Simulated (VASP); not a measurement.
# TaO2 (P-42_1m) in VASP: single point with PBEsol

Aim: the single point of TaO2 with PBEsol.

Program: VASP 6.6.1. These are calculated values, not measurements. Logs are shortened: lines on timing, memory, paths and dates and some standing lists are left out, and cuts for length are marked.

## Step 1: The cell of the first run

It takes space group P-42_1m (No. 113, tetragonal). The conventional cell has a = 4.951 Å, b = 4.951 Å, c = 2.851 Å, α = 90.00°, β = 90.00°, γ = 90.00°. Ta (site symmetry 2mm) has 6 O at 2.03 to 2.10 Å within 2.7 Å. Within 3.1 Å of O (site symmetry m) lie 3 Ta at 2.03 to 2.10 Å and 11 O at 2.76 to 3.02 Å.

## Step 2: Single point, PBEsol (atoms displaced along a vibrational mode)

Input file INCAR:

```
PREC = Accurate ; ENCUT = 700
EDIFF = 1E-6 ; ISMEAR = 0
SIGMA = 0.15 ; LREAL = F
LASPH = T ; NELM = 120
ALGO = Normal ; ISIF = 2
LWAVE = F ; LCHARG = F
GGA = PS ; NBANDS = 34
GGA_COMPAT = F
```

Input file KPOINTS:

```
regular mesh
0
Gamma
  10 10 16
```

Input file POSCAR:

```
TaO2
1.0
    4.9509447767      0.0000000000      0.0000000000
    0.0000000000      4.9509447767      0.0000000000
    0.0000000000      0.0000000000      2.8508241395
Ta O
2 4
Direct
    0.0000000000      0.0000000000      0.5657704547
    0.5000000000      0.5000000000     -0.0657704547
    0.7134360094      0.2865639906      0.4526285511
    0.2865639906      0.7134360094      0.4526285511
    0.2134360094      0.2134360094      0.0473714489
    0.7865639906      0.7865639906      0.0473714489
```

Potentials or basis: VASP PAW PBE potentials, release 64 (Ta_sv_GW, O).

Command:

```sh
cat potpaw_PBE.64/Ta_sv_GW/POTCAR potpaw_PBE.64/O/POTCAR > POTCAR
mpirun -np 1 vasp_std > vasp.out
```

OUTCAR:

```text
PREC = Accurate
   ENCUT = 700
   EDIFF = 1E-6
   ISMEAR = 0
   LREAL = F
   LASPH = T
   NELM = 120
   ISIF = 2
   GGA = PS

 ion  position               nearest neighbor table
   1  0.000  0.000  0.566-   5 2.03   6 2.03   3 2.03   4 2.03   5 2.10   6 2.10
   2  0.500  0.500  0.934-   3 2.03   4 2.03   5 2.03   6 2.03   3 2.10   4 2.10
   3  0.713  0.287  0.453-   2 2.03   1 2.03   2 2.10
   4  0.287  0.713  0.453-   2 2.03   1 2.03   2 2.10
   5  0.213  0.213  0.047-   1 2.03   2 2.03   1 2.10
   6  0.787  0.787  0.047-   1 2.03   2 2.03   1 2.10

  LATTYP: Found a simple tetragonal cell.
 ALAT       =     4.9509447767
 C/A-ratio  =     0.5758141664

  Lattice vectors:

 A1 = (   4.9509447767,   0.0000000000,   0.0000000000)
 A2 = (   0.0000000000,   4.9509447767,   0.0000000000)
 A3 = (   0.0000000000,   0.0000000000,   2.8508241395)

Analysis of symmetry for initial positions (statically):
=====================================================================
 Subroutine PRICEL returns:
 Original cell was already a primitive cell.

 Routine SETGRP: Setting up the symmetry group for a
 simple tetragonal supercell.

 Subroutine GETGRP returns: Found  8 space group operations
 (whereof  4 operations were pure point group operations)
 out of a pool of 16 trial point group operations.

The static configuration has the point symmetry C_2v.
 The point group associated with its full space group is D_2d.

Analysis of symmetry for dynamics (positions and initial velocities):
=====================================================================
 Subroutine PRICEL returns:
 Original cell was already a primitive cell.

 Routine SETGRP: Setting up the symmetry group for a
 simple tetragonal supercell.

 Subroutine GETGRP returns: Found  8 space group operations
 (whereof  4 operations were pure point group operations)
 out of a pool of 16 trial point group operations.

The dynamic configuration has the point symmetry C_2v.
 The point group associated with its full space group is D_2d.

 Subroutine INISYM returns: Found  8 space group operations
 (whereof  4 operations are pure point group operations),
 and found     1 'primitive' translations

----------------------------------------------------------------------------------------

                                     Primitive cell

  volume of cell :      69.8790

  direct lattice vectors                    reciprocal lattice vectors
     4.950944777  0.000000000  0.000000000     0.201981651  0.000000000  0.000000000
     0.000000000  4.950944777  0.000000000     0.000000000  0.201981651  0.000000000
     0.000000000  0.000000000  2.850824139     0.000000000  0.000000000  0.350775759

  length of vectors
     4.950944777  4.950944777  2.850824139     0.201981651  0.201981651  0.350775759

  position of ions in fractional coordinates (direct lattice)
     0.000000000  0.000000000  0.565770455
     0.500000000  0.500000000  0.934229545
     0.713436009  0.286563991  0.452628551
     0.286563991  0.713436009  0.452628551
     0.213436009  0.213436009  0.047371449
     0.786563991  0.786563991  0.047371449

  ion indices of the primitive-cell ions
   primitive index   ion index
                 1           1
                 2           2
                 3           3
                 4           4
                 5           5
                 6           6

----------------------------------------------------------------------------------------

 KPOINTS: regular mesh

Automatic generation of k-mesh.
 Grid dimensions read from file:
 generate k-points for:   10   10   16

 Generating k-lattice:

  Cartesian coordinates                     Fractional coordinates (reciprocal lattice)
     0.020198165  0.000000000  0.000000000     0.100000000  0.000000000  0.000000000
     0.000000000  0.020198165  0.000000000     0.000000000  0.100000000  0.000000000
     0.000000000  0.000000000  0.021923485     0.000000000  0.000000000  0.062500000

  Length of vectors
     0.020198165  0.020198165  0.021923485

  Shift w.r.t. Gamma in fractional coordinates (k-lattice)
     0.000000000  0.000000000  0.000000000

 Subroutine IBZKPT returns following result:
 ===========================================

 Found    189 irreducible k-points:

 Following reciprocal coordinates:
            Coordinates               Weight
  0.000000  0.000000  0.000000      1.000000
  0.100000  0.000000  0.000000      4.000000
  0.200000  0.000000  0.000000      4.000000
  0.300000  0.000000  0.000000      4.000000
  0.400000  0.000000  0.000000      4.000000
  0.500000  0.000000  0.000000      2.000000
[... 16 lines left out ...]
  0.100000  0.000000  0.062500      8.000000
  0.200000  0.000000  0.062500      8.000000
 [... further k-points ...]
   k-points           NKPTS =    189   k-points in BZ     NKDIM =    189   number of bands    NBANDS=     34
   number of dos      NEDOS =    301   number of ions     NIONS =      6
   total plane-waves  NPLWV =  64512
   dimension x,y,z NGX =    48 NGY =   48 NGZ =   28
   dimension x,y,z NGXF=    96 NGYF=   96 NGZF=   56
   ions per type =               2   4
   NGX,Y,Z   is equivalent  to a cutoff of  16.12, 16.12, 16.33 a.u.
   NGXF,Y,Z  is equivalent  to a cutoff of  32.24, 32.24, 32.66 a.u.
 SYSTEM =  unknown system
   PREC   = accura    normal or accurate (medium, high low for compatibility)
   ISTART =      0    job   : 0-new  1-cont  2-samecut
   ICHARG =      2    charge: 1-file 2-atom 10-const
   ISPIN  =      1    spin polarized calculation?
   LNONCOLLINEAR =      F non collinear calculations
   LSORBIT =      F    spin-orbit coupling
   LASPH  =      T    aspherical Exc in radial PAW
   ENCUT  =  700.0 eV  51.45 Ry    7.17 a.u.  10.68 10.68  6.15*2*pi/ulx,y,z
   NELM   =    120;   NELMIN=  2; NELMDL= -5     # of ELM steps
   EDIFF  = 0.1E-05   stopping-criterion for ELM
   LREAL  =      F    real-space projection
   EDIFFG = 0.1E-04   stopping-criterion for IOM
   NSW    =      0    number of steps for IOM
   IBRION =     -1    ionic relax: 0-MD 1-quasi-New 2-CG
   NFREE  =      0    steps in history (QN), initial steepest desc. (CG)
   ISIF   =      2    stress and relaxation
   ISYM   =      2    0-nonsym 1-usesym 2-fastsym
   POTIM  = 0.5000    time-step for ionic-motion
   TEBEG  =    0.0;   TEEND  =   0.0 temperature during run
   PSTRESS=    0.0 pullay stress
   NELECT =      50.0000    total number of electrons
   NUPDOWN=      -1.0000    fix difference up-down
   EMIN   =  10.00;   EMAX   =-10.00  energy-range for DOS
   EFERMI =   0.00;   METHOD = LEGACY
   ISMEAR =     0;   SIGMA  =   0.15  broadening in eV -4-tet -1-fermi 0-gaus
   EFERMI_NEDOS =   21; number of points for ismear=-14 and -15
   IALGO  =     38    algorithm
   IMIX   =      4    mixing-type and parameters
     AMIX     =   0.40;   BMIX     =  1.00
     AMIX_MAG =   1.60;   BMIX_MAG =  1.00
  volume/ion in A,a.u.               =      11.65        78.59
  Fermi-wavevector in a.u.,A,eV,Ry     =   1.464252  2.767036 29.171372  2.144035
  Thomas-Fermi vector in A             =   2.580251
   LORBIT       =      0    0 simple, 1 ext, 2 COOP (PROOUT), +10 PAW based schemes
   GGA     = PS    functional components
   LHFCALC =     F    Hartree Fock is set to
   AEXX    =    0.0000 exact exchange contribution
   IVDW    =     0    specifies the selected vdW correction
   LEPSILON=     F    determine dielectric tensor
   LRPA    =     F    only Hartree local field effects (RPA)
 non-spin polarized calculation
 Gauss-broadening in eV      SIGMA  =   0.15
  energy-cutoff  :      700.00
  volume of cell :       69.88
 maximum number of plane-waves:      2969
 NGX is ok and might be reduce to    48
   NGX = 21   NGY = 21   NGZ = 13

 number of electron      49.9999995 magnetization

 Free energy of the ion-electron system (eV)
  ---------------------------------------------------
  ext. energy  EPLUGINS =         0.00000000
  ---------------------------------------------------
  free energy    TOTEN  =       -66.67166321 eV

  energy without entropy =      -66.64268012  energy(sigma->0) =      -66.65717166

 E-fermi :   8.3045     XC(G=0): -11.9591

 val. band max:        8.2992795817   @ k =   0.1000   0.1000   0.1875
 cond. band min:       8.3114329952   @ k =   0.4000   0.3000   0.4375
 fundamental gap:      0.0121534136
 Fermi energy:         8.3045121145

 k-point     1 :       0.0000    0.0000    0.0000
  band No.  band energies     occupation
      1     -61.4682      2.00000
      2     -61.4621      2.00000
      3     -28.2129      2.00000
      4     -28.2129      2.00000
      5     -27.9246      2.00000
      6     -27.9246      2.00000
[... 26 lines left out ...]
     33      14.2374      0.00000
     34      14.2374      0.00000

 k-point     2 :       0.1000    0.0000    0.0000
  band No.  band energies     occupation
      1     -61.4681      2.00000
      2     -61.4623      2.00000
      3     -28.2102      2.00000
      4     -28.2100      2.00000
      5     -27.9280      2.00000
      6     -27.9279      2.00000
[... 26 lines left out ...]
     33      14.1991      0.00000
     34      14.2281      0.00000

 k-point     3 :       0.2000    0.0000    0.0000
  band No.  band energies     occupation
      1     -61.4676      2.00000
      2     -61.4627      2.00000
      3     -28.2025      2.00000
      4     -28.2020      2.00000
      5     -27.9372      2.00000
      6     -27.9367      2.00000
[... 26 lines left out ...]
     33      14.0724      0.00000
     34      14.1925      0.00000
[... 704 lines left out ...]
 k-point    23 :       0.1000    0.0000    0.0625
  band No.  band energies     occupation
      1     -61.4659      2.00000
      2     -61.4602      2.00000
      3     -28.2052      2.00000
      4     -28.2050      2.00000
      5     -27.9218      2.00000
      6     -27.9216      2.00000
[... 26 lines left out ...]
     33      14.1776      0.00000
     34      14.2296      0.00000

 k-point    24 :       0.2000    0.0000    0.0625
  band No.  band energies     occupation
      1     -61.4655      2.00000
      2     -61.4606      2.00000
      3     -28.1979      2.00000
      4     -28.1974      2.00000
      5     -27.9307      2.00000
      6     -27.9302      2.00000
[... 26 lines left out ...]
     33      13.9925      0.00000
     34      14.1930      0.00000

 [... further k-points ...]

------------------------ aborting loop because EDIFF is reached ----------------------------------------

  FORCE on cell =-STRESS in cart. coord.  units (eV):
  Direction    XX          YY          ZZ          XY          YZ          ZX
  --------------------------------------------------------------------------------------
  -------------------------------------------------------------------------------------
  Total       -1.6786524     -1.6786524      0.1799728      0.0000000      0.0000000      0.0000000
  in kB      -38.4879483    -38.4879483      4.1263947      0.0000000      0.0000000      0.0000000
  external PRESSURE =     -24.2831673 kB  Pullay stress =       0.0000000 kB

 VOLUME and BASIS-vectors are now :
 -----------------------------------------------------------------------------
  energy-cutoff  :      700.00
  volume of cell :       69.88
      direct lattice vectors                 reciprocal lattice vectors
     4.950944777  0.000000000  0.000000000     0.201981651  0.000000000  0.000000000
     0.000000000  4.950944777  0.000000000     0.000000000  0.201981651  0.000000000
     0.000000000  0.000000000  2.850824139     0.000000000  0.000000000  0.350775759

 POSITION                                       TOTAL-FORCE (eV/Angst)
 -----------------------------------------------------------------------------------
      0.00000      0.00000      1.61291         0.000000      0.000000     -1.147575
      2.47547      2.47547      2.66332         0.000000      0.000000      1.147575
      3.53218      1.41876      1.29036         0.307598     -0.307598      0.164304
      1.41876      3.53218      1.29036        -0.307598      0.307598      0.164304
      1.05671      1.05671      0.13505         0.307598      0.307598     -0.164304
      3.89423      3.89423      0.13505        -0.307598     -0.307598     -0.164304
 -----------------------------------------------------------------------------------
    total drift:                               -0.000000     -0.000000      0.000000

  FREE ENERGIE OF THE ION-ELECTRON SYSTEM (eV)
  ---------------------------------------------------
  free  energy   TOTEN  =       -66.6716632092 eV

  energy  without entropy=      -66.6426801196  energy(sigma->0) =      -66.65717166
```

Wall time 8.6 min (1 thread of Intel Xeon Platinum 8488C (Sapphire Rapids), shared host); peak memory 0.67 GiB.

What came out:

* Free energy: -66.6717 eV
* Pressure: -2.4 GPa
* Largest force: 1.148 eV/Å
* Band gap on the k mesh: zero (bands 25 and 26 overlap by 2.67 eV)

Forces on the atoms (eV/Å):
```
Ta   0.000  0.000 -1.148
Ta   0.000  0.000  1.148
O    0.308 -0.308  0.164
O   -0.308  0.308  0.164
O    0.308  0.308 -0.164
O   -0.308 -0.308 -0.164
```

Caveat: the cell differs from its parent crystal (atoms displaced along a vibrational mode); the PAW data sets were made with another functional, which shifts forces and pressure a little; spin-orbit coupling is left out, which moves the levels of the heavy elements.
